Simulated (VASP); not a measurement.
# Cs2GaAgCl6 (Fm-3m) in VASP: a series of runs, part 2 of 2

VASP 6.6.1. The steps go on from the part before.

### Step 3. Single point, r2SCAN

File POSCAR:

```
Cs2GaAgCl6
1.0
    0.0000000000      5.2169010000      5.2169010000
    5.2169010000      0.0000000000      5.2169010000
    5.2169010000      5.2169010000      0.0000000000
Cs Ga Ag Cl
2 1 1 6
Direct
    0.7500000000      0.7500000000      0.7500000000
    0.2500000000      0.2500000000      0.2500000000
    0.0000000000      0.0000000000      0.0000000000
    0.5000000000      0.5000000000      0.5000000000
    0.7673030000      0.2326970000      0.2326970000
    0.2326970000      0.2326970000      0.7673030000
    0.2326970000      0.7673030000      0.7673030000
    0.2326970000      0.7673030000      0.2326970000
    0.7673030000      0.2326970000      0.7673030000
    0.7673030000      0.7673030000      0.2326970000
```

File INCAR.step1:

```
SYSTEM = Cs2GaAgCl6
ALGO     = Normal         ! electronic algorithm
EDIFF    = 1E-4           ! SCF threshold, eV
ENCUT    = 520            ! plane-wave cutoff, eV
GGA      = PE             ! functional
ISMEAR   = 0              ! smearing method
LASPH    = .True.         ! aspherical terms in the spheres
LCHARG   = .False.        ! write CHGCAR
LREAL    = .False.        ! projectors in reciprocal space
LWAVE    = .True.         ! write WAVECAR
NBANDS   = 53             ! bands
NELM     = 60             ! most SCF steps
PREC     = Accurate       ! precision mode
SIGMA    = 0.01           ! smearing width, eV
```

File INCAR.step2:

```
SYSTEM = Cs2GaAgCl6
ALGO     = Normal         ! electronic algorithm
EDIFF    = 1E-7           ! SCF threshold, eV
ENCUT    = 520            ! plane-wave cutoff, eV
ISIF     = 2              ! what is computed and relaxed
ISMEAR   = 0              ! smearing method
ISTART   = 1            
LASPH    = .True.         ! aspherical terms in the spheres
LCHARG   = .False.        ! write CHGCAR
LMIXTAU  = .True.       
LREAL    = .False.        ! projectors in reciprocal space
LWAVE    = .False.        ! write WAVECAR
METAGGA  = R2SCAN         ! meta-GGA
NBANDS   = 53             ! bands
NELM     = 60             ! most SCF steps
PREC     = Accurate       ! precision mode
SIGMA    = 0.01           ! smearing width, eV
```

File KPOINTS:

```
k-points
0
Gamma
  3 3 3
  0 0 0
```

Potentials or basis: VASP PAW PBE potentials, release 64 (Cs_sv, Ga_d, Ag, Cl).

On the command line:

```sh
$ cat potpaw_PBE.64/Cs_sv/POTCAR potpaw_PBE.64/Ga_d/POTCAR potpaw_PBE.64/Ag/POTCAR potpaw_PBE.64/Cl/POTCAR > POTCAR
$ cp INCAR.step1 INCAR
$ mpirun -np 1 vasp_std > vasp.out
$ cp INCAR.step2 INCAR
$ mpirun -np 1 vasp_std > vasp.out
```

OUTCAR:

```text
SYSTEM = Cs2GaAgCl6
   EDIFF = 1E-7
   ENCUT = 520
   ISIF = 2
   ISMEAR = 0
   ISTART = 1
   LASPH = .True.
   LREAL = .False.
   METAGGA = R2SCAN
   NELM = 60
   PREC = Accurate

 ion  position               nearest neighbor table
   1  0.750  0.750  0.750-
   2  0.250  0.250  0.250-
   3  0.000  0.000  0.000-   5 2.43   6 2.43   7 2.43   8 2.43   9 2.43  10 2.43
   4  0.500  0.500  0.500-   5 2.79   6 2.79   7 2.79   8 2.79   9 2.79  10 2.79
   5  0.767  0.233  0.233-   3 2.43   4 2.79
   6  0.233  0.233  0.767-   3 2.43   4 2.79
   7  0.233  0.767  0.767-   3 2.43   4 2.79
   8  0.233  0.767  0.233-   3 2.43   4 2.79
   9  0.767  0.233  0.767-   3 2.43   4 2.79
  10  0.767  0.767  0.233-   3 2.43   4 2.79

  LATTYP: Found a face centered cubic cell.
 ALAT       =    10.4338020000

  Lattice vectors:

 A1 = (   0.0000000000,   5.2169010000,   5.2169010000)
 A2 = (   5.2169010000,   0.0000000000,   5.2169010000)
 A3 = (   5.2169010000,   5.2169010000,   0.0000000000)

Analysis of symmetry for initial positions (statically):
=====================================================================
 Subroutine PRICEL returns:
 Original cell was already a primitive cell.

 Routine SETGRP: Setting up the symmetry group for a
 face centered cubic supercell.

 Subroutine GETGRP returns: Found 48 space group operations
 (whereof 48 operations were pure point group operations)
 out of a pool of 48 trial point group operations.

The static configuration has the point symmetry O_h .

Analysis of symmetry for dynamics (positions and initial velocities):
=====================================================================
 Subroutine PRICEL returns:
 Original cell was already a primitive cell.

 Routine SETGRP: Setting up the symmetry group for a
 face centered cubic supercell.

 Subroutine GETGRP returns: Found 48 space group operations
 (whereof 48 operations were pure point group operations)
 out of a pool of 48 trial point group operations.

The dynamic configuration has the point symmetry O_h .

 Subroutine INISYM returns: Found 48 space group operations
 (whereof 48 operations are pure point group operations),
 and found     1 'primitive' translations

----------------------------------------------------------------------------------------

                                     Primitive cell

  volume of cell :     283.9669

  direct lattice vectors                    reciprocal lattice vectors
     0.000000000  5.216901000  5.216901000    -0.095842340  0.095842340  0.095842340
     5.216901000  0.000000000  5.216901000     0.095842340 -0.095842340  0.095842340
     5.216901000  5.216901000  0.000000000     0.095842340  0.095842340 -0.095842340

  length of vectors
     7.377812148  7.377812148  7.377812148     0.166003803  0.166003803  0.166003803

  position of ions in fractional coordinates (direct lattice)
     0.750000000  0.750000000  0.750000000
     0.250000000  0.250000000  0.250000000
     0.000000000  0.000000000  0.000000000
     0.500000000  0.500000000  0.500000000
     0.767303000  0.232697000  0.232697000
[... 45 lines left out ...]
 Following reciprocal coordinates:
            Coordinates               Weight
  0.000000  0.000000  0.000000      1.000000
  0.333333  0.000000  0.000000      8.000000
  0.333333  0.333333  0.000000      6.000000
 -0.333333  0.333333  0.000000     12.000000
   k-points           NKPTS =      4   k-points in BZ     NKDIM =      4   number of bands    NBANDS=     53
   number of dos      NEDOS =    301   number of ions     NIONS =     10
   total plane-waves  NPLWV = 175616
   dimension x,y,z NGX =    56 NGY =   56 NGZ =   56
   dimension x,y,z NGXF=   112 NGYF=  112 NGZF=  112
   ions per type =               2   1   1   6
   NGX,Y,Z   is equivalent  to a cutoff of  12.62, 12.62, 12.62 a.u.
   NGXF,Y,Z  is equivalent  to a cutoff of  25.24, 25.24, 25.24 a.u.
 SYSTEM =  Cs2GaAgCl6
   PREC   = accura    normal or accurate (medium, high low for compatibility)
   ISTART =      1    job   : 0-new  1-cont  2-samecut
   ICHARG =      0    charge: 1-file 2-atom 10-const
   ISPIN  =      1    spin polarized calculation?
   LNONCOLLINEAR =      F non collinear calculations
   LSORBIT =      F    spin-orbit coupling
   LASPH  =      T    aspherical Exc in radial PAW
   ENCUT  =  520.0 eV  38.22 Ry    6.18 a.u.  13.72 13.72 13.72*2*pi/ulx,y,z
   NELM   =     60;   NELMIN=  2; NELMDL=  0     # of ELM steps
   EDIFF  = 0.1E-06   stopping-criterion for ELM
   LREAL  =      F    real-space projection
   EDIFFG = 0.1E-05   stopping-criterion for IOM
   NSW    =      0    number of steps for IOM
   IBRION =     -1    ionic relax: 0-MD 1-quasi-New 2-CG
   NFREE  =      0    steps in history (QN), initial steepest desc. (CG)
   ISIF   =      2    stress and relaxation
   ISYM   =      2    0-nonsym 1-usesym 2-fastsym
   POTIM  = 0.5000    time-step for ionic-motion
   TEBEG  =    0.0;   TEEND  =   0.0 temperature during run
   PSTRESS=    0.0 pullay stress
   NELECT =      84.0000    total number of electrons
   NUPDOWN=      -1.0000    fix difference up-down
   EMIN   =  10.00;   EMAX   =-10.00  energy-range for DOS
   EFERMI =   0.00;   METHOD = LEGACY
   ISMEAR =     0;   SIGMA  =   0.01  broadening in eV -4-tet -1-fermi 0-gaus
   EFERMI_NEDOS =   21; number of points for ismear=-14 and -15
   IALGO  =     38    algorithm
   IMIX   =      4    mixing-type and parameters
     AMIX     =   0.40;   BMIX     =  1.00
     AMIX_MAG =   1.60;   BMIX_MAG =  1.00
  volume/ion in A,a.u.               =      28.40       191.63
  Fermi-wavevector in a.u.,A,eV,Ry     =   1.090801  2.061314 16.188834  1.189846
  Thomas-Fermi vector in A             =   2.227033
   LORBIT       =      0    0 simple, 1 ext, 2 COOP (PROOUT), +10 PAW based schemes
   METAGGA = R2SCAN    functional components
   LHFCALC =     F    Hartree Fock is set to
   AEXX    =    0.0000 exact exchange contribution
   IVDW    =     0    specifies the selected vdW correction
   LEPSILON=     F    determine dielectric tensor
   LRPA    =     F    only Hartree local field effects (RPA)
 non-spin polarized calculation
 Gauss-broadening in eV      SIGMA  =   0.01
  energy-cutoff  :      520.00
  volume of cell :      283.97
 maximum number of plane-waves:      7727
   NGX = 27   NGY = 27   NGZ = 27

 number of electron      84.0000007 magnetization

 Free energy of the ion-electron system (eV)
  ---------------------------------------------------
  ext. energy  EPLUGINS =         0.00000000
  ---------------------------------------------------
  free energy    TOTEN  =      -135.15409643 eV

  energy without entropy =     -135.15409643  energy(sigma->0) =     -135.15409643

 E-fermi :   0.4675     XC(G=0):  -9.0591

 val. band max:        0.3651452928   @ k =   0.0000   0.0000   0.0000
 cond. band min:       1.8343710452   @ k =   0.0000   0.0000   0.0000
 fundamental gap:      1.4692257524
 Fermi energy:         0.4675056014

 k-point     1 :       0.0000    0.0000    0.0000
  band No.  band energies     occupation
      1     -19.4672      2.00000
      2     -19.4448      2.00000
      3     -14.5526      2.00000
      4     -14.5526      2.00000
      5     -14.4106      2.00000
      6     -14.0773      2.00000
[... 213 lines left out ...]
     52       8.9199      0.00000
     53       9.0126      0.00000

------------------------ aborting loop because EDIFF is reached ----------------------------------------

  FORCE on cell =-STRESS in cart. coord.  units (eV):
  Direction    XX          YY          ZZ          XY          YZ          ZX
  --------------------------------------------------------------------------------------
  -------------------------------------------------------------------------------------
  Total       -2.6334969     -2.6334969     -2.6334969      0.0000000      0.0000000      0.0000000
  in kB      -14.8585222    -14.8585222    -14.8585222      0.0000000      0.0000000      0.0000000
  external PRESSURE =     -14.8585222 kB  Pullay stress =       0.0000000 kB

 VOLUME and BASIS-vectors are now :
 -----------------------------------------------------------------------------
  energy-cutoff  :      520.00
  volume of cell :      283.97
      direct lattice vectors                 reciprocal lattice vectors
     0.000000000  5.216901000  5.216901000    -0.095842340  0.095842340  0.095842340
     5.216901000  0.000000000  5.216901000     0.095842340 -0.095842340  0.095842340
     5.216901000  5.216901000  0.000000000     0.095842340  0.095842340 -0.095842340

 POSITION                                       TOTAL-FORCE (eV/Angst)
 -----------------------------------------------------------------------------------
      7.82535      7.82535      7.82535         0.000000      0.000000      0.000000
      2.60845      2.60845      2.60845         0.000000     -0.000000      0.000000
      0.00000      0.00000      0.00000         0.000000      0.000000      0.000000
      5.21690      5.21690      5.21690         0.000000     -0.000000      0.000000
      2.42791      5.21690      5.21690        -0.129673      0.000000      0.000000
      5.21690      5.21690      2.42791         0.000000      0.000000     -0.129673
      8.00589      5.21690      5.21690         0.129673      0.000000      0.000000
      5.21690      2.42791      5.21690         0.000000     -0.129673      0.000000
      5.21690      8.00589      5.21690         0.000000      0.129673      0.000000
      5.21690      5.21690      8.00589         0.000000      0.000000      0.129673
 -----------------------------------------------------------------------------------
    total drift:                               -0.000000      0.000000      0.000000

  FREE ENERGIE OF THE ION-ELECTRON SYSTEM (eV)
  ---------------------------------------------------
  free  energy   TOTEN  =      -135.1540964345 eV

  energy  without entropy=     -135.1540964345  energy(sigma->0) =     -135.15409643
```

Run time: 7.3 min. Hardware: 1 thread of Oxide Virtual Turin-like, shared host; peak memory 0.46 GiB.

What came out:

| Property | Result |
| --- | --- |
| Free energy | -135.1541 eV |
| Pressure | -1.5 GPa |
| Largest force | 0.130 eV/Å |
| Band gap on the k mesh | 1.47 eV, direct |

Forces on the atoms (eV/Å):
```
Cs   0.000  0.000  0.000
Cs   0.000  0.000  0.000
Ga   0.000  0.000  0.000
Ag   0.000  0.000  0.000
Cl  -0.130  0.000  0.000
Cl   0.000  0.000 -0.130
Cl   0.130  0.000  0.000
Cl   0.000 -0.130  0.000
Cl   0.000  0.130  0.000
Cl   0.000  0.000  0.130
```

Levels at points of the mesh, in eV from the valence-band top:
| k point | band 38 | band 39 | band 40 | band 41 | band 42 | band 43 | band 44 | band 45 | band 46 | band 47 |
| --- | --- | --- | --- | --- | --- | --- | --- | --- | --- | --- |
| (0.00, 0.00, 0.00) | -0.60 | -0.60 | -0.60 | 0.00 | 0.00 | 1.47 | 6.14 | 6.14 | 6.14 | 6.17 |

Caveat: the PAW data sets were made with another functional, which shifts forces and pressure a little; spin-orbit coupling is left out, which moves the levels of the heavy elements. r2SCAN opens gaps a little over a GGA but as a rule still falls short of measured ones.
